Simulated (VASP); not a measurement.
# CdPt (P4mm) in VASP: notebook

Runs on CdPt. Level: PBEsol. Tasks: single point.

All numbers are computed with VASP 6.6.1; they aren't measurements. Logs are shortened: lines on timing, memory, paths and dates and some standing lists are left out, and cuts for length are marked.

## 1. The cell of the first run

Symmetry: P4mm, No. 99, tetragonal system. Conventional cell: a = 2.985 Å, b = 2.985 Å, c = 3.846 Å, α = 90.00°, β = 90.00°, γ = 90.00°. Within 3.6 Å of Cd (site symmetry 4mm) lie 8 Pt at 2.72 to 2.99 Å and 4 Cd at 2.99 Å. Pt (site symmetry 4mm) has 8 Cd at 2.72 to 2.99 Å and 4 Pt at 2.99 Å within 3.6 Å.

## 2. Single point, PBEsol

INCAR

```
SYSTEM = CdPt
  ALGO = Normal
  EDIFF = 1E-6
  ENCUT = 500
  GGA = PS
  GGA_COMPAT = .False.
  ISIF = 2
  ISMEAR = -1
  LASPH = .True.
  LCHARG = .False.
  LREAL = .False.
  LWAVE = .False.
  NBANDS = 18
  NELM = 120
  PREC = Accurate
  SIGMA = 0.05
```

KPOINTS

```
k-points
0
Gamma
  9 9 7
  0 0 0
```

POSCAR

```
CdPt
1.0
    2.9854600000      0.0000000000      0.0000000000
    0.0000000000      2.9854600000      0.0000000000
    0.0000000000      0.0000000000      3.8460500000
Cd Pt
1 1
Direct
    0.0000000000      0.0000000000     -0.0520014040
    0.5000000000      0.5000000000      0.5000000000
```

Potentials or basis: VASP PAW PBE potentials, release 64 (Cd, Pt).

Command:

```
cat potpaw_PBE.64/Cd/POTCAR potpaw_PBE.64/Pt/POTCAR > POTCAR
mpirun -np 1 vasp_std > vasp.out
```

OUTCAR:

```text
SYSTEM = CdPt
   EDIFF = 1E-6
   ENCUT = 500
   GGA = PS
   ISIF = 2
   ISMEAR = -1
   LASPH = .True.
   LREAL = .False.
   NELM = 120
   PREC = Accurate

 ion  position               nearest neighbor table
   1  0.000  0.000  0.948-   2 2.72   2 2.72   2 2.72   2 2.72   2 2.99   2 2.99   2 2.99   2 2.99

   2  0.500  0.500  0.500-   1 2.72   1 2.72   1 2.72   1 2.72   1 2.99   1 2.99   1 2.99   1 2.99

  LATTYP: Found a simple tetragonal cell.
 ALAT       =     2.9854600000
 C/A-ratio  =     1.2882604356

  Lattice vectors:

 A1 = (   2.9854600000,   0.0000000000,   0.0000000000)
 A2 = (   0.0000000000,   2.9854600000,   0.0000000000)
 A3 = (   0.0000000000,   0.0000000000,   3.8460500000)

Analysis of symmetry for initial positions (statically):
=====================================================================
 Subroutine PRICEL returns:
 Original cell was already a primitive cell.

 Routine SETGRP: Setting up the symmetry group for a
 simple tetragonal supercell.

 Subroutine GETGRP returns: Found  8 space group operations
 (whereof  8 operations were pure point group operations)
 out of a pool of 16 trial point group operations.

The static configuration has the point symmetry C_4v.

Analysis of symmetry for dynamics (positions and initial velocities):
=====================================================================
 Subroutine PRICEL returns:
 Original cell was already a primitive cell.

 Routine SETGRP: Setting up the symmetry group for a
 simple tetragonal supercell.

 Subroutine GETGRP returns: Found  8 space group operations
 (whereof  8 operations were pure point group operations)
 out of a pool of 16 trial point group operations.

The dynamic configuration has the point symmetry C_4v.

 Subroutine INISYM returns: Found  8 space group operations
 (whereof  8 operations are pure point group operations),
 and found     1 'primitive' translations

----------------------------------------------------------------------------------------

                                     Primitive cell

  volume of cell :      34.2797

  direct lattice vectors                    reciprocal lattice vectors
     2.985460000  0.000000000  0.000000000     0.334956757  0.000000000  0.000000000
     0.000000000  2.985460000  0.000000000     0.000000000  0.334956757  0.000000000
     0.000000000  0.000000000  3.846050000     0.000000000  0.000000000  0.260007020

  length of vectors
     2.985460000  2.985460000  3.846050000     0.334956757  0.334956757  0.260007020

  position of ions in fractional coordinates (direct lattice)
     0.000000000  0.000000000  0.947998596
     0.500000000  0.500000000  0.500000000

  ion indices of the primitive-cell ions
   primitive index   ion index
                 1           1
                 2           2

----------------------------------------------------------------------------------------

 KPOINTS: k-points

Automatic generation of k-mesh.
 Grid dimensions read from file:
 generate k-points for:    9    9    7

 Generating k-lattice:

  Cartesian coordinates                     Fractional coordinates (reciprocal lattice)
     0.037217417  0.000000000  0.000000000     0.111111111  0.000000000  0.000000000
     0.000000000  0.037217417  0.000000000     0.000000000  0.111111111  0.000000000
     0.000000000  0.000000000  0.037143860     0.000000000  0.000000000  0.142857143

  Length of vectors
     0.037217417  0.037217417  0.037143860

  Shift w.r.t. Gamma in fractional coordinates (k-lattice)
     0.000000000  0.000000000  0.000000000

 Subroutine IBZKPT returns following result:
 ===========================================

 Found     60 irreducible k-points:

 Following reciprocal coordinates:
            Coordinates               Weight
  0.000000  0.000000  0.000000      1.000000
  0.111111  0.000000  0.000000      4.000000
  0.222222  0.000000  0.000000      4.000000
  0.333333  0.000000  0.000000      4.000000
  0.444444  0.000000  0.000000      4.000000
  0.111111  0.111111  0.000000      4.000000
[... 16 lines left out ...]
  0.333333  0.111111  0.142857     16.000000
  0.444444  0.111111  0.142857     16.000000
 [... further k-points ...]
   k-points           NKPTS =     60   k-points in BZ     NKDIM =     60   number of bands    NBANDS=     18
   number of dos      NEDOS =    301   number of ions     NIONS =      2
   total plane-waves  NPLWV =  16128
   dimension x,y,z NGX =    24 NGY =   24 NGZ =   28
   dimension x,y,z NGXF=    48 NGYF=   48 NGZF=   56
   ions per type =               1   1
   NGX,Y,Z   is equivalent  to a cutoff of  13.36, 13.36, 12.10 a.u.
   NGXF,Y,Z  is equivalent  to a cutoff of  26.73, 26.73, 24.21 a.u.
 SYSTEM =  CdPt
   PREC   = accura    normal or accurate (medium, high low for compatibility)
   ISTART =      0    job   : 0-new  1-cont  2-samecut
   ICHARG =      2    charge: 1-file 2-atom 10-const
   ISPIN  =      1    spin polarized calculation?
   LNONCOLLINEAR =      F non collinear calculations
   LSORBIT =      F    spin-orbit coupling
   LASPH  =      T    aspherical Exc in radial PAW
   ENCUT  =  500.0 eV  36.75 Ry    6.06 a.u.   5.44  5.44  7.01*2*pi/ulx,y,z
   NELM   =    120;   NELMIN=  2; NELMDL= -5     # of ELM steps
   EDIFF  = 0.1E-05   stopping-criterion for ELM
   LREAL  =      F    real-space projection
   EDIFFG = 0.1E-04   stopping-criterion for IOM
   NSW    =      0    number of steps for IOM
   IBRION =     -1    ionic relax: 0-MD 1-quasi-New 2-CG
   NFREE  =      0    steps in history (QN), initial steepest desc. (CG)
   ISIF   =      2    stress and relaxation
   ISYM   =      2    0-nonsym 1-usesym 2-fastsym
   POTIM  = 0.5000    time-step for ionic-motion
   TEBEG  =    0.0;   TEEND  =   0.0 temperature during run
   PSTRESS=    0.0 pullay stress
   NELECT =      22.0000    total number of electrons
   NUPDOWN=      -1.0000    fix difference up-down
   EMIN   =  10.00;   EMAX   =-10.00  energy-range for DOS
   EFERMI =   0.00;   METHOD = LEGACY
   ISMEAR =    -1;   SIGMA  =   0.05  broadening in eV -4-tet -1-fermi 0-gaus
   EFERMI_NEDOS =   21; number of points for ismear=-14 and -15
   IALGO  =     38    algorithm
   IMIX   =      4    mixing-type and parameters
     AMIX     =   0.40;   BMIX     =  1.00
     AMIX_MAG =   1.60;   BMIX_MAG =  1.00
  volume/ion in A,a.u.               =      17.14       115.67
  Fermi-wavevector in a.u.,A,eV,Ry     =   1.412114  2.668509 27.130933  1.994067
  Thomas-Fermi vector in A             =   2.533896
   LORBIT       =      0    0 simple, 1 ext, 2 COOP (PROOUT), +10 PAW based schemes
   GGA     = PS    functional components
   LHFCALC =     F    Hartree Fock is set to
   AEXX    =    0.0000 exact exchange contribution
   IVDW    =     0    specifies the selected vdW correction
   LEPSILON=     F    determine dielectric tensor
   LRPA    =     F    only Hartree local field effects (RPA)
 non-spin polarized calculation
  energy-cutoff  :      500.00
  volume of cell :       34.28
 maximum number of plane-waves:       890
 NGX is ok and might be reduce to    24
   NGX = 11   NGY = 11   NGZ = 15

 number of electron      22.0000008 magnetization

 Free energy of the ion-electron system (eV)
  ---------------------------------------------------
  ext. energy  EPLUGINS =         0.00000000
  ---------------------------------------------------
  free energy    TOTEN  =        -8.62815913 eV

  energy without entropy =       -8.62186897  energy(sigma->0) =       -8.62501405

 E-fermi :   6.2071     XC(G=0): -12.6453

 val. band max:        6.1729889427   @ k =   0.4444   0.2222   0.2857
 cond. band min:       6.2487305747   @ k =   0.3333   0.3333   0.4286
 fundamental gap:      0.0757416320
 Fermi energy:         6.2071242834

 k-point     1 :       0.0000    0.0000    0.0000
  band No.  band energies     occupation
      1      -3.1961      2.00000
      2      -3.0787      2.00000
      3      -2.7949      2.00000
      4      -1.9369      2.00000
      5      -1.9369      2.00000
      6      -1.6375      2.00000
[... 10 lines left out ...]
     17      21.5819      0.00000
     18      22.3240      0.00000

 k-point     2 :       0.1111    0.0000    0.0000
  band No.  band energies     occupation
      1      -3.0355      2.00000
      2      -2.9124      2.00000
      3      -2.7108      2.00000
      4      -1.9934      2.00000
      5      -1.9181      2.00000
      6      -1.6890      2.00000
[... 10 lines left out ...]
     17      21.9885      0.00000
     18      23.4831      0.00000

 k-point     3 :       0.2222    0.0000    0.0000
  band No.  band energies     occupation
      1      -2.8977      2.00000
      2      -2.4817      2.00000
      3      -2.2513      2.00000
      4      -2.0204      2.00000
      5      -1.8737      2.00000
      6      -1.8128      2.00000
[... 10 lines left out ...]
     17      21.6974      0.00000
     18      22.9799      0.00000

 k-point     4 :       0.3333    0.0000    0.0000
  band No.  band energies     occupation
      1      -2.7716      2.00000
      2      -2.3388      2.00000
      3      -2.1716      2.00000
      4      -1.9620      2.00000
      5      -1.8097      2.00000
      6      -0.9238      2.00000
[... 375 lines left out ...]
      4      -2.0102      2.00000
      5      -1.9511      2.00000
      6      -1.3844      2.00000
[... 10 lines left out ...]
     17      22.1768      0.00000
     18      23.3362      0.00000

 k-point    23 :       0.3333    0.1111    0.1429
  band No.  band energies     occupation
      1      -2.6400      2.00000
      2      -2.4718      2.00000
      3      -2.1346      2.00000
      4      -2.0799      2.00000
      5      -1.9387      2.00000
      6      -0.3335      2.00000
[... 10 lines left out ...]
     17      21.7707      0.00000
     18      22.2714      0.00000

 k-point    24 :       0.4444    0.1111    0.1429
  band No.  band energies     occupation
      1      -2.6008      2.00000
      2      -2.5516      2.00000
      3      -2.2176      2.00000
      4      -1.9580      2.00000
      5      -1.8820      2.00000
      6       0.9528      2.00000
[... 10 lines left out ...]
     17      20.0800      0.00000
     18      20.6569      0.00000

 [... further k-points ...]
[... 5 lines left out ...]
  --------------------------------------------------------------------------------------
  -------------------------------------------------------------------------------------
  Total       -0.0384710     -0.0384710     -0.1683762      0.0000000      0.0000000      0.0000000
  in kB       -1.7980687     -1.7980687     -7.8696224      0.0000000      0.0000000      0.0000000
  external PRESSURE =      -3.8219199 kB  Pullay stress =       0.0000000 kB

 VOLUME and BASIS-vectors are now :
 -----------------------------------------------------------------------------
  energy-cutoff  :      500.00
  volume of cell :       34.28
      direct lattice vectors                 reciprocal lattice vectors
     2.985460000  0.000000000  0.000000000     0.334956757  0.000000000  0.000000000
     0.000000000  2.985460000  0.000000000     0.000000000  0.334956757  0.000000000
     0.000000000  0.000000000  3.846050000     0.000000000  0.000000000  0.260007020

 POSITION                                       TOTAL-FORCE (eV/Angst)
 -----------------------------------------------------------------------------------
      0.00000      0.00000      3.64605        -0.000000      0.000000      1.481040
      1.49273      1.49273      1.92302         0.000000     -0.000000     -1.481040
 -----------------------------------------------------------------------------------
    total drift:                                0.000000      0.000000      0.000523

  FREE ENERGIE OF THE ION-ELECTRON SYSTEM (eV)
  ---------------------------------------------------
  free  energy   TOTEN  =        -8.6281591330 eV

  energy  without entropy=       -8.6218689748  energy(sigma->0) =       -8.62501405
```

Run time: 42 s. Hardware: 1 thread of Intel Xeon 8259CL, shared host; peak memory 0.17 GiB.

Results:

- Free energy: -8.6282 eV
- Pressure: -0.4 GPa
- Largest force: 1.481 eV/Å
- Band gap on the k mesh: zero (band 11 reaches 9.22 eV, above the bottom of band 12 at 5.02 eV)

Forces in eV/Å, atoms in the order of the input:
```
Cd   0.000  0.000  1.481
Pt   0.000  0.000 -1.481
```

Stress tensor (GPa, compression positive):
```
-0.18  0.00  0.00
 0.00 -0.18  0.00
 0.00  0.00 -0.79
```

Levels at points of the mesh, in eV from the Fermi level:
```tsv
k point	band 8	band 9	band 10	band 11	band 12	band 13	band 14	band 15
(0.00, 0.00, 0.00)	-3.36	-1.29	-1.29	-0.78	2.06	7.26	8.65	8.65
```

Caveat: the PAW data sets were made with another functional, which shifts forces and pressure a little; spin-orbit coupling is left out, which moves the levels of the heavy elements.

## 3. Single point, PBEsol

INCAR

```
PREC = Accurate
ENCUT = 500
EDIFF = 1E-6
ISMEAR = -1
SIGMA = 0.05
LREAL = F
LASPH = T
NELM = 120
ALGO = Normal
ISIF = 2
LWAVE = F
LCHARG = F
GGA = PS
NBANDS = 18
GGA_COMPAT = F
```

KPOINTS

```
regular mesh
0
Gamma
  9 9 7
```

Edit POSCAR of step 2 so:

```diff
@@ -8,3 +8,3 @@
 Direct
-    0.0000000000      0.0000000000     -0.0520014040
+    0.0000000000      0.0000000000      0.0520014040
     0.5000000000      0.5000000000      0.5000000000
```

Potentials or basis: VASP PAW PBE potentials, release 64 (Cd, Pt).

Command:

```
cat potpaw_PBE.64/Cd/POTCAR potpaw_PBE.64/Pt/POTCAR > POTCAR
mpirun -np 1 vasp_std > vasp.out
```

It took 43 s on 1 thread of Intel Xeon 8259CL, shared host; peak memory 0.17 GiB.

The run converged. Its results:

```yaml
Free_energy: -8.6282 eV
Pressure: -0.4 GPa
Largest_force: 1.481 eV/Å
Band_gap_on_the_k_mesh: zero (band 11 reaches 9.22 eV, above the bottom of band 12 at 5.02 eV)
```

Forces on the atoms (eV/Å):
```
Cd   0.000  0.000 -1.481
Pt   0.000  0.000  1.481
```

Stress tensor (GPa, compression positive):
```
-0.18  0.00  0.00
 0.00 -0.18  0.00
 0.00  0.00 -0.79
```

Levels at points of the mesh, in eV from the Fermi level:
```
           k point  band 7  band 8  band 9  band 10  band 11  band 12  band 13  band 14  band 15  band 16
(0.00, 0.00, 0.00)   -3.85   -3.36   -1.29    -1.29    -0.78     2.06     7.26     8.65     8.65    15.28
```

Caveat: the PAW data sets were made with another functional, which shifts forces and pressure a little; spin-orbit coupling is left out, which moves the levels of the heavy elements.
